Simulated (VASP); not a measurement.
# NaPt2 (Fd-3m) in VASP: further runs, part 2 of 2

VASP 6.6.1. Earlier steps stand in the parts before.

**3. Single point, r2SCAN**

This run uses another cell than the first one, of 17.27 Å³/atom.

File POSCAR:

```
NaPt2
1.0
    0.0000000000      3.7279492600      3.7279492600
    3.7279492600      0.0000000000      3.7279492600
    3.7279492600      3.7279492600      0.0000000000
Na Pt
2 4
Direct
    0.7500000000      0.7500000000      0.7500000000
    0.5000000000      0.5000000000      0.5000000000
    0.1250000000      0.1250000000      0.1250000000
    0.6250000000      0.1250000000      0.1250000000
    0.1250000000      0.1250000000      0.6250000000
    0.1250000000      0.6250000000      0.1250000000
```

File INCAR.step1:

```
PREC = Accurate ; ENCUT = 520
ISMEAR = -1 ; SIGMA = 0.1
LREAL = F ; LASPH = T
NELM = 60 ; NBANDS = 36
GGA = PE ; ALGO = Normal
EDIFF = 1E-4 ; LWAVE = T
LCHARG = F
```

File INCAR.step2:

```
PREC = Accurate ; ENCUT = 520
EDIFF = 1E-6 ; ISMEAR = -1
SIGMA = 0.1 ; LREAL = F
LASPH = T ; NELM = 60
ALGO = Normal ; ISIF = 2
LWAVE = F ; LCHARG = T
METAGGA = R2SCAN ; LMIXTAU = T
LELF = T ; LVHAR = T
NBANDS = 36 ; ISTART = 1
```

File KPOINTS:

```
regular mesh
0
Gamma
  8 8 8
```

Potentials or basis: VASP PAW PBE potentials, release 64 (Na_pv, Pt).

Command:

```bash
cat potpaw_PBE.64/Na_pv/POTCAR potpaw_PBE.64/Pt/POTCAR > POTCAR
cp INCAR.step1 INCAR
mpirun -np 1 vasp_std > vasp.out
cp INCAR.step2 INCAR
mpirun -np 1 vasp_std > vasp.out
```

OUTCAR:

```text
PREC = Accurate
   ENCUT = 520
   EDIFF = 1E-6
   ISMEAR = -1
   LREAL = F
   LASPH = T
   NELM = 60
   ISIF = 2
   METAGGA = R2SCAN
   ISTART = 1

 ion  position               nearest neighbor table
   1  0.750  0.750  0.750-   4 3.09   6 3.09   4 3.09   5 3.09   5 3.09   6 3.09   3 3.09   3 3.09
                             3 3.09   5 3.09   6 3.09   4 3.09
   2  0.500  0.500  0.500-   5 3.09   6 3.09   4 3.09   5 3.09   4 3.09   6 3.09   3 3.09   3 3.09
                             3 3.09   5 3.09   4 3.09   6 3.09
   3  0.125  0.125  0.125-   4 2.64   5 2.64   6 2.64   5 2.64   6 2.64   4 2.64   2 3.09   1 3.09
                             2 3.09   1 3.09   2 3.09   1 3.09
   4  0.625  0.125  0.125-   3 2.64   5 2.64   6 2.64   3 2.64   5 2.64   6 2.64   1 3.09   2 3.09
                             1 3.09   2 3.09   1 3.09   2 3.09
   5  0.125  0.125  0.625-   3 2.64   3 2.64   4 2.64   6 2.64   6 2.64   4 2.64   2 3.09   1 3.09
                             2 3.09   1 3.09   1 3.09   2 3.09
   6  0.125  0.625  0.125-   3 2.64   5 2.64   3 2.64   4 2.64   5 2.64   4 2.64   2 3.09   1 3.09
                             2 3.09   1 3.09   1 3.09   2 3.09

  LATTYP: Found a face centered cubic cell.
 ALAT       =     7.4558985200

  Lattice vectors:

[... 193 lines left out ...]

 k-point     1 :       0.0000    0.0000    0.0000
  band No.  band energies     occupation
      1     -17.7851      2.00000
      2     -17.7846      2.00000
      3     -17.7846      2.00000
      4     -17.7441      2.00000
      5     -17.7437      2.00000
      6     -17.7437      2.00000
[... 925 lines left out ...]
     35      14.2969      0.00000
     36      15.9745      0.00000

 [... further k-points ...]

------------------------ aborting loop because EDIFF is reached ----------------------------------------

  FORCE on cell =-STRESS in cart. coord.  units (eV):
  Direction    XX          YY          ZZ          XY          YZ          ZX
  --------------------------------------------------------------------------------------
  -------------------------------------------------------------------------------------
  Total        2.0604593      2.0604593      2.0604593      0.0000000      0.0000000     -0.0000000
  in kB       31.8591847     31.8591847     31.8591847      0.0000000      0.0000000     -0.0000000
  external PRESSURE =      31.8591847 kB  Pullay stress =       0.0000000 kB

 VOLUME and BASIS-vectors are now :
 -----------------------------------------------------------------------------
  energy-cutoff  :      520.00
  volume of cell :      103.62
      direct lattice vectors                 reciprocal lattice vectors
     0.000000000  3.727949260  3.727949260    -0.134121997  0.134121997  0.134121997
     3.727949260  0.000000000  3.727949260     0.134121997 -0.134121997  0.134121997
     3.727949260  3.727949260  0.000000000     0.134121997  0.134121997 -0.134121997

 POSITION                                       TOTAL-FORCE (eV/Angst)
 -----------------------------------------------------------------------------------
      5.59192      5.59192      5.59192         0.000000      0.000000      0.000000
      3.72795      3.72795      3.72795        -0.000000     -0.000000     -0.000000
      0.93199      0.93199      0.93199         0.000000     -0.000000      0.000000
      0.93199      2.79596      2.79596         0.000000     -0.000000      0.000000
      2.79596      2.79596      0.93199         0.000000     -0.000000      0.000000
      2.79596      0.93199      2.79596         0.000000     -0.000000     -0.000000
 -----------------------------------------------------------------------------------
    total drift:                                0.000000     -0.000000      0.000000

  FREE ENERGIE OF THE ION-ELECTRON SYSTEM (eV)
  ---------------------------------------------------
  free  energy   TOTEN  =      -215.7965320406 eV

  energy  without entropy=     -215.7139894489  energy(sigma->0) =     -215.75526074
```

OUTCAR.step1:

```text
PREC = Accurate
   ENCUT = 520
   ISMEAR = -1
   LREAL = F
   LASPH = T
[... 1178 lines left out ...]
      0.93199      0.93199      0.93199        -0.000000      0.000000     -0.000000
      0.93199      2.79596      2.79596        -0.000000      0.000000     -0.000000
      2.79596      2.79596      0.93199        -0.000000      0.000000     -0.000000
      2.79596      0.93199      2.79596        -0.000000      0.000000     -0.000000
 -----------------------------------------------------------------------------------
    total drift:                                0.000000     -0.000000      0.000000

  FREE ENERGIE OF THE ION-ELECTRON SYSTEM (eV)
  ---------------------------------------------------
  free  energy   TOTEN  =       -29.1449514252 eV

  energy  without entropy=      -29.0575306857  energy(sigma->0) =      -29.10124106
```

OSZICAR.step1:

```text
N       E                     dE             d eps       ncg     rms          rms(c)
DAV:   1     0.493340836931E+03    0.49334E+03   -0.26459E+04  2088   0.168E+03
DAV:   2     0.123766038458E+02   -0.48096E+03   -0.45806E+03  2212   0.426E+02
DAV:   3    -0.294971291706E+02   -0.41874E+02   -0.39500E+02  2296   0.119E+02
DAV:   4    -0.308327646286E+02   -0.13356E+01   -0.13195E+01  2376   0.220E+01
DAV:   5    -0.308668719809E+02   -0.34107E-01   -0.34078E-01  2604   0.353E+00    0.185E+01
DAV:   6    -0.292786717991E+02    0.15882E+01   -0.43279E+00  2300   0.116E+01    0.926E+00
DAV:   7    -0.291757781657E+02    0.10289E+00   -0.13615E-01  2356   0.213E+00    0.432E+00
DAV:   8    -0.291449270737E+02    0.30851E-01   -0.25211E-02  2888   0.110E+00    0.159E-01
DAV:   9    -0.291449081288E+02    0.18945E-04   -0.12022E-03  2384   0.281E-01    0.867E-02
DAV:  10    -0.291449514252E+02   -0.43296E-04   -0.16269E-04  1620   0.903E-02
   1 F= -.29144951E+02 E0= -.29101241E+02  d E =-.874207E-01
```

It took 2.9 min on 1 thread of Intel Xeon 6975P-C (Granite Rapids), shared host; peak memory 0.3 GiB.

Results:

* Free energy: -215.7965 eV
* Pressure: 3.2 GPa
* Band gap on the k mesh: zero (bands 27 and 28 overlap by 2.40 eV)

Levels at points of the mesh, in eV from the Fermi level:
| k point | band 25 | band 26 | band 27 | band 28 | band 29 | band 30 |
| --- | --- | --- | --- | --- | --- | --- |
| (0.00, 0.00, 0.00) | 1.52 | 1.61 | 1.61 | 1.61 | 2.37 | 2.37 |
| (0.50, 0.00, 0.00) | -1.02 | -0.74 | -0.74 | 1.61 | 2.35 | 3.63 |
| (0.50, 0.50, 0.00) | -1.02 | -1.02 | -0.80 | -0.80 | 2.81 | 2.81 |

Caveat: the cell stands under pressure; the PAW data sets were made with another functional, which shifts forces and pressure a little; spin-orbit coupling is left out, which moves the levels of the heavy elements.

**4. Single point, r2SCAN**

This run uses another cell than the first one, of 17.62 Å³/atom.

POSCAR: that of step 3 with these lines changed.

```diff
@@ -2,5 +2,5 @@
 1.0
-    0.0000000000      3.7279492600      3.7279492600
-    3.7279492600      0.0000000000      3.7279492600
-    3.7279492600      3.7279492600      0.0000000000
+    0.0000000000      3.7531388700      3.7531388700
+    3.7531388700      0.0000000000      3.7531388700
+    3.7531388700      3.7531388700      0.0000000000
 Na Pt
```

File INCAR.step1:

```
SYSTEM = NaPt2
PREC = Accurate
ENCUT = 520
ISMEAR = -1
SIGMA = 0.1
LREAL = .FALSE.
LASPH = .TRUE.
NELM = 60
NBANDS = 36
GGA = PE
ALGO = Normal
EDIFF = 1E-4
LWAVE = .TRUE.
LCHARG = .FALSE.
```

File INCAR.step2:

```
SYSTEM = NaPt2
PREC = Accurate
ENCUT = 520
EDIFF = 1E-7
ISMEAR = -1
SIGMA = 0.1
LREAL = .FALSE.
LASPH = .TRUE.
NELM = 60
ALGO = Normal
ISIF = 2
LWAVE = .FALSE.
LCHARG = .FALSE.
METAGGA = R2SCAN
LMIXTAU = .TRUE.
NBANDS = 36
ISTART = 1
```

File KPOINTS:

```
Automatic mesh
0
G
  8 8 8
  0 0 0
```

Command:

```bash
cat potpaw_PBE.64/Na_pv/POTCAR potpaw_PBE.64/Pt/POTCAR > POTCAR
cp INCAR.step1 INCAR
mpirun -np 1 vasp_std > vasp.out
cp INCAR.step2 INCAR
mpirun -np 1 vasp_std > vasp.out
```

Run time: 3.3 min. Hardware: 1 thread of Intel Xeon 6975P-C (Granite Rapids), shared host; peak memory 0.3 GiB.

Results (log left out):

```yaml
Free_energy: -215.8183 eV
Pressure: 0.2 GPa
Band_gap_on_the_k_mesh: zero (bands 27 and 28 overlap by 2.32 eV)
```

Levels at points of the mesh, in eV from the Fermi level:
```
           k point  band 25  band 26  band 27  band 28  band 29  band 30
(0.00, 0.00, 0.00)     1.51     1.55     1.55     1.55     2.39     2.39
(0.50, 0.00, 0.00)    -1.00    -0.72    -0.72     1.55     2.33     3.61
(0.50, 0.50, 0.00)    -1.00    -1.00    -0.78    -0.78     2.79     2.79
```

Caveat: the PAW data sets were made with another functional, which shifts forces and pressure a little; spin-orbit coupling is left out, which moves the levels of the heavy elements.

**5. Single point, r2SCAN**

This run uses another cell than the first one, of 17.97 Å³/atom.

POSCAR: that of step 4 with these lines changed.

```diff
@@ -2,5 +2,5 @@
 1.0
-    0.0000000000      3.7531388700      3.7531388700
-    3.7531388700      0.0000000000      3.7531388700
-    3.7531388700      3.7531388700      0.0000000000
+    0.0000000000      3.7779948200      3.7779948200
+    3.7779948200      0.0000000000      3.7779948200
+    3.7779948200      3.7779948200      0.0000000000
 Na Pt
```

File INCAR.step1:

```
PREC = Accurate
ENCUT = 520
ISMEAR = -1
SIGMA = 0.1
LREAL = False
LASPH = True
NELM = 60
NBANDS = 36
GGA = PE
ALGO = Normal
EDIFF = 1E-4
LWAVE = True
LCHARG = False
```

File INCAR.step2:

```
PREC = Accurate
ENCUT = 520
EDIFF = 1E-6
ISMEAR = -1
SIGMA = 0.1
LREAL = False
LASPH = True
NELM = 60
ALGO = Normal
ISIF = 2
LWAVE = False
LCHARG = True
METAGGA = R2SCAN
LMIXTAU = True
LELF = True
LVHAR = True
NBANDS = 36
ISTART = 1
```

File KPOINTS:

```
regular mesh
0
Gamma
  8 8 8
```

Command:

```bash
cat potpaw_PBE.64/Na_pv/POTCAR potpaw_PBE.64/Pt/POTCAR > POTCAR
cp INCAR.step1 INCAR
mpirun -np 1 vasp_std > vasp.out
cp INCAR.step2 INCAR
mpirun -np 1 vasp_std > vasp.out
```

Wall time 2.9 min (1 thread of Intel Xeon 6975P-C (Granite Rapids), shared host); peak memory 0.3 GiB.

It converged, with:

| Quantity | Value |
| --- | --- |
| Free energy | -215.8033 eV |
| Pressure | -2.4 GPa |
| Band gap on the k mesh | zero (bands 27 and 28 overlap by 2.25 eV) |

Levels at points of the mesh, in eV from the Fermi level:
| k point | band 23 | band 24 | band 25 | band 26 | band 27 | band 28 | band 29 | band 30 | band 31 | band 32 |
| --- | --- | --- | --- | --- | --- | --- | --- | --- | --- | --- |
| (0.00, 0.00, 0.00) | -0.71 | -0.71 | 1.49 | 1.49 | 1.49 | 1.51 | 2.41 | 2.41 | 2.41 | 4.79 |
| (0.50, 0.00, 0.00) | -1.00 | -1.00 | -0.97 | -0.71 | -0.71 | 1.49 | 2.31 | 3.60 | 3.60 | 5.05 |
| (0.50, 0.50, 0.00) | -2.02 | -2.02 | -0.97 | -0.97 | -0.76 | -0.76 | 2.77 | 2.77 | 3.29 | 3.29 |

Caveat: the PAW data sets were made with another functional, which shifts forces and pressure a little; spin-orbit coupling is left out, which moves the levels of the heavy elements.

**6. The runs side by side**

| cell | gap on the mesh (eV) | pressure (GPa) |
| --- | --- | --- |
| a = 5.236 Å, angles 60.0°, 6 atoms | none | 6.6 |
| a = 5.272 Å, angles 60.0°, 6 atoms | none | 3.2 |
| a = 5.308 Å, angles 60.0°, 6 atoms | none | 0.2 |
| a = 5.343 Å, angles 60.0°, 6 atoms | none | -2.4 |

Alike in all rows: task single point; level r2SCAN; potentials or basis VASP PAW PBE potentials, release 64 (Na_pv, Pt); no spin polarisation; k mesh 8 × 8 × 8; cutoff (eV) 520; smearing fermi-dirac 0.1 eV.

Caveats: the PAW data sets were made with another functional, which shifts forces and pressure a little; spin-orbit coupling is left out, which moves the levels of the heavy elements; the cell stands under pressure (at least some runs).

Total energies depend on the potentials used, so only differences within one code and one set of settings carry meaning.
